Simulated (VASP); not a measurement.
# TlSn in VASP: convergence with vacuum

Aim: find how far vacuum must go before the results for TlSn settle, at PBEsol. This setting moves, with any that are tied to it; all else stays.

Program: VASP 6.6.1. These are calculated values, not measurements. Logs are shortened: lines on timing, memory, paths and dates and some standing lists are left out, and cuts for length are marked.

## Step 1: The slab as given

The cell holds a slab with vacuum, 6 atoms: a = 3.615 Å, b = 3.615 Å, c = 14.938 Å, α = 90.00°, β = 90.00°, γ = 90.00°.

## Step 2: With vacuum 4

The input, INCAR:

```
SYSTEM = TlSn
PREC     = Accurate       ! precision mode
ENCUT    = 520            ! plane-wave cutoff, eV
EDIFF    = 1E-6           ! SCF threshold, eV
ISMEAR   = 0              ! smearing method
SIGMA    = 0.02           ! smearing width, eV
LREAL    = .False.        ! projectors in reciprocal space
LASPH    = .True.         ! aspherical terms in the spheres
NELM     = 60             ! most SCF steps
ALGO     = Fast           ! electronic algorithm
ISIF     = 2              ! what is computed and relaxed
LWAVE    = .False.        ! write WAVECAR
LCHARG   = .False.        ! write CHGCAR
LDIPOL   = .True.       
IDIPOL   = 3            
DIPOL    = 0.5 0.5 0.500
GGA      = PS             ! functional
```

The input, KPOINTS:

```
Automatic mesh
0
Gamma
  7 7 1
  0 0 0
```

The input, POSCAR:

```
TlSn
1.0
    3.6147298654      0.0000000000      0.0000000000
    0.0000000000      3.6147298654      0.0000000000
    0.0000000000      0.0000000000     14.9375000000
Sn Tl
3 3
Direct
    0.5000000000      0.5000000000      0.1338912134
    0.5000000000      0.5000000000      0.4267782427
    0.5000000000      0.5000000000      0.7196652720
    0.0000000000      0.0000000000      0.2803347280
    0.0000000000      0.0000000000      0.5732217573
    0.0000000000      0.0000000000      0.8661087866
```

Potentials or basis: VASP PAW PBE potentials, release 64 (Sn_d, Tl_d).

The run is started by

```sh
$ cat potpaw_PBE.64/Sn_d/POTCAR potpaw_PBE.64/Tl_d/POTCAR > POTCAR
$ mpirun -np 1 vasp_std > vasp.out
```

It took 90 s on 1 thread of Intel Xeon Platinum 8488C (Sapphire Rapids), shared host; peak memory 0.32 GiB.

What came out:

| Quantity | Value |
| --- | --- |
| Free energy | -19.5937 eV |
| Largest force | 0.344 eV/Å |
| Band gap on the k mesh | none (metal or under the smearing width) |

## Step 3: With vacuum 6

INCAR is that of step 2.

KPOINTS is that of step 2.

The input, POSCAR:

```
TlSn
1.0
    3.6147298654      0.0000000000      0.0000000000
    0.0000000000      3.6147298654      0.0000000000
    0.0000000000      0.0000000000     16.9375000000
Sn Tl
3 3
Direct
    0.5000000000      0.5000000000      0.1771217712
    0.5000000000      0.5000000000      0.4354243542
    0.5000000000      0.5000000000      0.6937269373
    0.0000000000      0.0000000000      0.3062730627
    0.0000000000      0.0000000000      0.5645756458
    0.0000000000      0.0000000000      0.8228782288
```

Potentials or basis: VASP PAW PBE potentials, release 64 (Sn_d, Tl_d).

The run is started by

```sh
$ cat potpaw_PBE.64/Sn_d/POTCAR potpaw_PBE.64/Tl_d/POTCAR > POTCAR
$ mpirun -np 1 vasp_std > vasp.out
```

It took 2.1 min on 1 thread of Intel Xeon Platinum 8488C (Sapphire Rapids), shared host; peak memory 0.34 GiB.

Results:

```yaml
Free_energy: -19.4893 eV
Largest_force: 0.150 eV/Å
Band_gap_on_the_k_mesh: none (metal or under the smearing width)
```

## Step 4: With vacuum 8

INCAR is that of step 3.

KPOINTS is that of step 3.

The input, POSCAR:

```
TlSn
1.0
    3.6147298654      0.0000000000      0.0000000000
    0.0000000000      3.6147298654      0.0000000000
    0.0000000000      0.0000000000     18.9375000000
Sn Tl
3 3
Direct
    0.5000000000      0.5000000000      0.2112211221
    0.5000000000      0.5000000000      0.4422442244
    0.5000000000      0.5000000000      0.6732673267
    0.0000000000      0.0000000000      0.3267326733
    0.0000000000      0.0000000000      0.5577557756
    0.0000000000      0.0000000000      0.7887788779
```

The run is started by

```sh
$ cat potpaw_PBE.64/Sn_d/POTCAR potpaw_PBE.64/Tl_d/POTCAR > POTCAR
$ mpirun -np 1 vasp_std > vasp.out
```

It took 2.4 min on 1 thread of Intel Xeon Platinum 8488C (Sapphire Rapids), shared host; peak memory 0.36 GiB.

What came out:

```yaml
Free_energy: -19.4972 eV
Largest_force: 0.141 eV/Å
Band_gap_on_the_k_mesh: none (metal or under the smearing width)
```

## Step 5: With vacuum 10

INCAR is that of step 4.

KPOINTS is that of step 4.

The input, POSCAR:

```
TlSn
1.0
    3.6147298654      0.0000000000      0.0000000000
    0.0000000000      3.6147298654      0.0000000000
    0.0000000000      0.0000000000     20.9375000000
Sn Tl
3 3
Direct
    0.5000000000      0.5000000000      0.2388059701
    0.5000000000      0.5000000000      0.4477611940
    0.5000000000      0.5000000000      0.6567164179
    0.0000000000      0.0000000000      0.3432835821
    0.0000000000      0.0000000000      0.5522388060
    0.0000000000      0.0000000000      0.7611940299
```

The run is started by

```sh
$ cat potpaw_PBE.64/Sn_d/POTCAR potpaw_PBE.64/Tl_d/POTCAR > POTCAR
$ mpirun -np 1 vasp_std > vasp.out
```

Wall time 2.9 min (1 thread of Intel Xeon Platinum 8488C (Sapphire Rapids), shared host); peak memory 0.4 GiB.

What came out:

```
Free energy            : -19.4983 eV
Largest force          : 0.142 eV/Å
Band gap on the k mesh : none (metal or under the smearing width)
```

## Step 6: With vacuum 12

INCAR is that of step 5.

KPOINTS is that of step 5.

The input, POSCAR:

```
TlSn
1.0
    3.6147298654      0.0000000000      0.0000000000
    0.0000000000      3.6147298654      0.0000000000
    0.0000000000      0.0000000000     22.9375000000
Sn Tl
3 3
Direct
    0.5000000000      0.5000000000      0.2615803815
    0.5000000000      0.5000000000      0.4523160763
    0.5000000000      0.5000000000      0.6430517711
    0.0000000000      0.0000000000      0.3569482289
    0.0000000000      0.0000000000      0.5476839237
    0.0000000000      0.0000000000      0.7384196185
```

Potentials or basis: VASP PAW PBE potentials, release 64 (Sn_d, Tl_d).

The run is started by

```sh
$ cat potpaw_PBE.64/Sn_d/POTCAR potpaw_PBE.64/Tl_d/POTCAR > POTCAR
$ mpirun -np 1 vasp_std > vasp.out
```

It took 3.7 min on 1 thread of Intel Xeon Platinum 8488C (Sapphire Rapids), shared host; peak memory 0.41 GiB.

Results:

```yaml
Free_energy: -19.4987 eV
Largest_force: 0.142 eV/Å
Band_gap_on_the_k_mesh: none (metal or under the smearing width)
```

## Step 7: With vacuum 15

INCAR is that of step 6.

KPOINTS is that of step 6.

The input, POSCAR:

```
TlSn
1.0
    3.6147298654      0.0000000000      0.0000000000
    0.0000000000      3.6147298654      0.0000000000
    0.0000000000      0.0000000000     25.9375000000
Sn Tl
3 3
Direct
    0.5000000000      0.5000000000      0.2891566265
    0.5000000000      0.5000000000      0.4578313253
    0.5000000000      0.5000000000      0.6265060241
    0.0000000000      0.0000000000      0.3734939759
    0.0000000000      0.0000000000      0.5421686747
    0.0000000000      0.0000000000      0.7108433735
```

The run is started by

```sh
$ cat potpaw_PBE.64/Sn_d/POTCAR potpaw_PBE.64/Tl_d/POTCAR > POTCAR
$ mpirun -np 1 vasp_std > vasp.out
```

Run time: 4.7 min. Hardware: 1 thread of Intel Xeon Platinum 8488C (Sapphire Rapids), shared host; peak memory 0.46 GiB.

Results:

* Free energy: -19.4986 eV
* Largest force: 0.142 eV/Å
* Band gap on the k mesh: none (metal or under the smearing width)

## Step 8: With vacuum 20

INCAR is that of step 7.

KPOINTS is that of step 7.

The input, POSCAR:

```
TlSn
1.0
    3.6147298654      0.0000000000      0.0000000000
    0.0000000000      3.6147298654      0.0000000000
    0.0000000000      0.0000000000     30.9375000000
Sn Tl
3 3
Direct
    0.5000000000      0.5000000000      0.3232323232
    0.5000000000      0.5000000000      0.4646464646
    0.5000000000      0.5000000000      0.6060606061
    0.0000000000      0.0000000000      0.3939393939
    0.0000000000      0.0000000000      0.5353535354
    0.0000000000      0.0000000000      0.6767676768
```

Potentials or basis: VASP PAW PBE potentials, release 64 (Sn_d, Tl_d).

The run is started by

```sh
$ cat potpaw_PBE.64/Sn_d/POTCAR potpaw_PBE.64/Tl_d/POTCAR > POTCAR
$ mpirun -np 1 vasp_std > vasp.out
```

OUTCAR:

```text
SYSTEM = TlSn
   PREC = Accurate
   ENCUT = 520
   EDIFF = 1E-6
   ISMEAR = 0
   LREAL = .False.
   LASPH = .True.
   NELM = 60
   ISIF = 2
   GGA = PS

 ion  position               nearest neighbor table
   1  0.500  0.500  0.323-   4 3.36   4 3.36   4 3.36   4 3.36
   2  0.500  0.500  0.465-   4 3.36   4 3.36   4 3.36   4 3.36   5 3.36   5 3.36   5 3.36   5 3.36

   3  0.500  0.500  0.606-   6 3.36   6 3.36   6 3.36   6 3.36   5 3.36   5 3.36   5 3.36   5 3.36

   4  0.000  0.000  0.394-   1 3.36   1 3.36   1 3.36   1 3.36   2 3.36   2 3.36   2 3.36   2 3.36

   5  0.000  0.000  0.535-   3 3.36   3 3.36   3 3.36   3 3.36   2 3.36   2 3.36   2 3.36   2 3.36

   6  0.000  0.000  0.677-   3 3.36   3 3.36   3 3.36   3 3.36

  LATTYP: Found a simple tetragonal cell.
 ALAT       =     3.6147298654
 C/A-ratio  =     8.5587308463

  Lattice vectors:

 A1 = (   3.6147298654,   0.0000000000,   0.0000000000)
 A2 = (   0.0000000000,   3.6147298654,   0.0000000000)
 A3 = (   0.0000000000,   0.0000000000,  30.9375000000)

Analysis of symmetry for initial positions (statically):
=====================================================================
 Subroutine PRICEL returns:
 Original cell was already a primitive cell.

 Routine SETGRP: Setting up the symmetry group for a
 simple tetragonal supercell.

 Subroutine GETGRP returns: Found  8 space group operations
 (whereof  8 operations were pure point group operations)
 out of a pool of 16 trial point group operations.

The static configuration has the point symmetry C_4v.

Analysis of symmetry for dynamics (positions and initial velocities):
=====================================================================
 Subroutine PRICEL returns:
 Original cell was already a primitive cell.

 Routine SETGRP: Setting up the symmetry group for a
 simple tetragonal supercell.

 Subroutine GETGRP returns: Found  8 space group operations
 (whereof  8 operations were pure point group operations)
 out of a pool of 16 trial point group operations.

The dynamic configuration has the point symmetry C_4v.

 Subroutine INISYM returns: Found  8 space group operations
 (whereof  8 operations are pure point group operations),
 and found     1 'primitive' translations

----------------------------------------------------------------------------------------

                                     Primitive cell

  volume of cell :     404.2378

  direct lattice vectors                    reciprocal lattice vectors
     3.614729865  0.000000000  0.000000000     0.276645846  0.000000000  0.000000000
     0.000000000  3.614729865  0.000000000     0.000000000  0.276645846  0.000000000
     0.000000000  0.000000000 30.937500000     0.000000000  0.000000000  0.032323232

  length of vectors
     3.614729865  3.614729865 30.937500000     0.276645846  0.276645846  0.032323232

  position of ions in fractional coordinates (direct lattice)
     0.500000000  0.500000000  0.323232323
     0.500000000  0.500000000  0.464646465
     0.500000000  0.500000000  0.606060606
     0.000000000  0.000000000  0.393939394
     0.000000000  0.000000000  0.535353535
     0.000000000  0.000000000  0.676767677

  ion indices of the primitive-cell ions
   primitive index   ion index
                 1           1
                 2           2
                 3           3
[... 38 lines left out ...]
  0.428571  0.142857  0.000000      8.000000
  0.285714  0.285714  0.000000      4.000000
  0.428571  0.285714  0.000000      8.000000
  0.428571  0.428571  0.000000      4.000000
   k-points           NKPTS =     10   k-points in BZ     NKDIM =     10   number of bands    NBANDS=     48
   number of dos      NEDOS =    301   number of ions     NIONS =      6
   total plane-waves  NPLWV = 188160
   dimension x,y,z NGX =    28 NGY =   28 NGZ =  240
   dimension x,y,z NGXF=    56 NGYF=   56 NGZF=  480
   ions per type =               3   3
   NGX,Y,Z   is equivalent  to a cutoff of  12.88, 12.88, 12.90 a.u.
   NGXF,Y,Z  is equivalent  to a cutoff of  25.76, 25.76, 25.79 a.u.
 SYSTEM =  TlSn
   PREC   = accura    normal or accurate (medium, high low for compatibility)
   ISTART =      0    job   : 0-new  1-cont  2-samecut
   ICHARG =      2    charge: 1-file 2-atom 10-const
   ISPIN  =      1    spin polarized calculation?
   LNONCOLLINEAR =      F non collinear calculations
   LSORBIT =      F    spin-orbit coupling
   LASPH  =      T    aspherical Exc in radial PAW
   ENCUT  =  520.0 eV  38.22 Ry    6.18 a.u.   6.72  6.72 57.52*2*pi/ulx,y,z
   NELM   =     60;   NELMIN=  2; NELMDL= -5     # of ELM steps
   EDIFF  = 0.1E-05   stopping-criterion for ELM
   LREAL  =      F    real-space projection
   EDIFFG = 0.1E-04   stopping-criterion for IOM
   NSW    =      0    number of steps for IOM
   IBRION =     -1    ionic relax: 0-MD 1-quasi-New 2-CG
   NFREE  =      0    steps in history (QN), initial steepest desc. (CG)
   ISIF   =      2    stress and relaxation
   ISYM   =      2    0-nonsym 1-usesym 2-fastsym
   POTIM  = 0.5000    time-step for ionic-motion
   TEBEG  =    0.0;   TEEND  =   0.0 temperature during run
   PSTRESS=    0.0 pullay stress
   NELECT =      81.0000    total number of electrons
   NUPDOWN=      -1.0000    fix difference up-down
   EMIN   =  10.00;   EMAX   =-10.00  energy-range for DOS
   EFERMI =   0.00;   METHOD = LEGACY
   ISMEAR =     0;   SIGMA  =   0.02  broadening in eV -4-tet -1-fermi 0-gaus
   EFERMI_NEDOS =   21; number of points for ismear=-14 and -15
   IALGO  =     68    algorithm
   IMIX   =      4    mixing-type and parameters
     AMIX     =   0.40;   BMIX     =  1.00
     AMIX_MAG =   1.60;   BMIX_MAG =  1.00
  volume/ion in A,a.u.               =      67.37       454.66
  Fermi-wavevector in a.u.,A,eV,Ry     =   0.957982  1.810324 12.486479  0.917730
  Thomas-Fermi vector in A             =   2.087049
   LORBIT       =      0    0 simple, 1 ext, 2 COOP (PROOUT), +10 PAW based schemes
   GGA     = PS    functional components
   LHFCALC =     F    Hartree Fock is set to
   AEXX    =    0.0000 exact exchange contribution
   IVDW    =     0    specifies the selected vdW correction
   LEPSILON=     F    determine dielectric tensor
   LRPA    =     F    only Hartree local field effects (RPA)
 non-spin polarized calculation
 RMM-DIIS sequential band-by-band and
 Gauss-broadening in eV      SIGMA  =   0.02
  energy-cutoff  :      520.00
  volume of cell :      404.24
 maximum number of plane-waves:     10941
 NGX is ok and might be reduce to    28
   NGX = 13   NGY = 13   NGZ =115

 dipolmoment           0.000000      0.000000      0.016913 electrons x Angstroem

 number of electron      80.9999956 magnetization

 dipolmoment           0.000000      0.000000     -0.026192 electrons x Angstroem

 Free energy of the ion-electron system (eV)
  ---------------------------------------------------
  ext. energy  EPLUGINS =         0.00000000
  ---------------------------------------------------
  free energy    TOTEN  =       -19.49864950 eV

  energy without entropy =      -19.49681791  energy(sigma->0) =      -19.49773370

 E-fermi :   0.5747     XC(G=0):  -4.9152

 val. band max:        0.5327987273   @ k =   0.2857   0.2857   0.0000
 cond. band min:       0.5768967138   @ k =   0.4286   0.2857   0.0000
 fundamental gap:      0.0440979865
 Fermi energy:         0.5746993599

 k-point     1 :       0.0000    0.0000    0.0000
  band No.  band energies     occupation
      1     -20.9209      2.00000
      2     -20.8942      2.00000
      3     -20.8673      2.00000
      4     -20.8673      2.00000
      5     -20.8446      2.00000
      6     -20.8437      2.00000
[... 499 lines left out ...]
     47       2.3285      0.00000
     48       2.4896      0.00000

------------------------ aborting loop because EDIFF is reached ----------------------------------------

 vacuum level on the upper side and lower side of the slab       (xc-potential included)        -0.405        -0.042

  FORCE on cell =-STRESS in cart. coord.  units (eV):
  Direction    XX          YY          ZZ          XY          YZ          ZX
  --------------------------------------------------------------------------------------
  -------------------------------------------------------------------------------------
  Total       -4.6310598     -4.6310598      0.1704154      0.0000000      0.0000000     -0.0000000
  in kB      -18.3549860    -18.3549860      0.6754333      0.0000000      0.0000000     -0.0000000
  external PRESSURE =     -12.0115129 kB  Pullay stress =       0.0000000 kB

 VOLUME and BASIS-vectors are now :
 -----------------------------------------------------------------------------
  energy-cutoff  :      520.00
  volume of cell :      404.24
      direct lattice vectors                 reciprocal lattice vectors
     3.614729865  0.000000000  0.000000000     0.276645846  0.000000000  0.000000000
     0.000000000  3.614729865  0.000000000     0.000000000  0.276645846  0.000000000
     0.000000000  0.000000000 30.937500000     0.000000000  0.000000000  0.032323232

 POSITION                                       TOTAL-FORCE (eV/Angst)
 -----------------------------------------------------------------------------------
      1.80736      1.80736     10.00000        -0.000000     -0.000000      0.101002
      1.80736      1.80736     14.37500         0.000000      0.000000      0.064352
      1.80736      1.80736     18.75000         0.000000     -0.000000     -0.060310
      0.00000      0.00000     12.18750         0.000000      0.000000     -0.141832
      0.00000      0.00000     16.56250         0.000000      0.000000     -0.091684
      0.00000      0.00000     20.93750         0.000000      0.000000      0.128472
 -----------------------------------------------------------------------------------
    total drift:                                0.000000     -0.000000      0.000603

  FREE ENERGIE OF THE ION-ELECTRON SYSTEM (eV)
  ---------------------------------------------------
  free  energy   TOTEN  =       -19.4986494952 eV

  energy  without entropy=      -19.4968179101  energy(sigma->0) =      -19.49773370

 vacuum level on the upper side and lower side of the slab         4.233         4.598
```

Wall time 5.9 min (1 thread of Intel Xeon Platinum 8488C (Sapphire Rapids), shared host); peak memory 0.51 GiB.

What came out:

| Quantity | Value |
| --- | --- |
| Free energy | -19.4986 eV |
| Largest force | 0.142 eV/Å |
| Band gap on the k mesh | none (metal or under the smearing width) |

## Step 9: Result

| vacuum | energy less the tightest run, at zero smearing (meV/atom) | largest force (eV/Å) | SCF cycles | CPU time (s) | peak memory (GiB) |
| --- | --- | --- | --- | --- | --- |
| 4 | -15.80 | 0.344 | 16 | 90 | 0.32 |
| 6 | 1.57 | 0.150 | 18 | 130 | 0.34 |
| 8 | 0.24 | 0.141 | 18 | 140 | 0.36 |
| 10 | 0.06 | 0.142 | 19 | 170 | 0.4 |
| 12 | 0.00 | 0.142 | 22 | 220 | 0.41 |
| 15 | 0.01 | 0.142 | 24 | 280 | 0.46 |
| 20 | 0.00 | 0.142 | 24 | 350 | 0.51 |

Against the tightest run, the energy stays within 1 meV/atom from 8 on; the largest force stays within 0.005 eV/Å from 8 on. The tightest run that finished is the yardstick and may itself not be fully converged.

Caveats: the PAW data sets were made with another functional, which shifts forces and pressure a little.
